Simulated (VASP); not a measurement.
GdO: optical spectrum with PBE

The system is GdO.

```xyz
2
Lattice="0.0000 2.7000 2.7000 2.7000 0.0000 2.7000 2.7000 2.7000 0.0000" Properties=species:S:1:pos:R:3 pbc="T T T"
Gd    0.0000    0.0000    0.0000
O     4.0500    4.0500    4.0500
```

```yaml
Program: VASP 6.6.1
Task: optical spectrum
Functional: PBE
Potentials_or_basis: VASP PAW PBE potentials, release 64 (Gd, O)
Cutoff: 520 eV
k_mesh: 9 × 9 × 9
Occupations: gaussian, width 0.02 eV
Spin: collinear spin, ferromagnetic start
Starting_moments: "[7.0, 0.0] μB"
Further_INCAR_settings: ALGO = Normal; EDIFF = 1e-06; NBANDS = 36
```

```
Pressure                                              : -0.6 GPa
Band gap on the k mesh                                : none (metal or under the smearing width)
Net moment                                            : 7.59 μB per cell
Site moments                                          : Gd +6.88; O -0.01 μB
Valence electrons inside the program's atomic spheres : Gd 15.21; O 5.00
```

Levels at points of the mesh, in eV from the Fermi level:
Spin up:
| k point | band 14 | band 15 | band 16 | band 17 | band 18 | band 19 |
| --- | --- | --- | --- | --- | --- | --- |
| (0.00, 0.00, 0.00) | -4.73 | -4.73 | -2.23 | 2.54 | 2.54 | 4.47 |
Spin down:
```csv
k point,band 4,band 5,band 6,band 7,band 8,band 9,band 10,band 11,band 12,band 13
"(0.00, 0.00, 0.00)",-20.53,-19.44,-5.59,-5.59,-5.59,-1.44,0.34,0.34,0.34,0.54
```

Dielectric function (mean over the directions given):
```
energy (eV)  real part  imaginary part
       0.28      13.24            1.28
       0.93       7.26            8.09
       1.58       2.23            9.38
       2.24       0.83            0.77
       2.98       3.72            0.63
       3.63       5.27            2.32
       4.28       4.58            1.83
       4.94       7.19            4.44
       5.68       2.97            6.23
       6.33       1.38            4.26
       6.98       0.81            6.88
       7.73       0.82            2.83
       8.38       1.16            2.33
       9.03       1.19            2.96
       9.69       0.45            3.25
      10.43       0.36            2.38
      11.08      -0.38            2.56
      11.73      -0.70            1.17
      12.39      -0.09            1.18
      13.13       0.19            0.74
      13.78       0.87            0.82
      14.44       0.32            0.76
      15.18       0.58            0.54
      15.83       0.96            0.37
      16.48       1.04            0.34
      17.14       0.99            0.47
      17.88       1.14            0.51
      18.53       1.30            0.54
      19.18       1.45            0.53
      19.93       1.20            0.93
```

Run time: 3.8 min on 1 thread of Intel(R) Xeon(R) Platinum 8375C CPU @ 2.90GHz (Ice Lake), with other jobs on the host, peak memory 0.32 GiB.

Caveat: spectra need much finer meshes, so this one isn't converged; independent-particle spectra lack excitons; the intraband (Drude) part of a metal's response may be missing; spin-orbit coupling is left out, which moves the levels of the heavy elements; a cell with one magnetic atom can't hold antiferromagnetic order, which such compounds often take; without U or exact exchange the f levels are misplaced, which can close gaps and shift moments and volumes. With open d or f shells a metallic result of PBE can be an artefact of self-interaction; +U or a hybrid may open a gap.
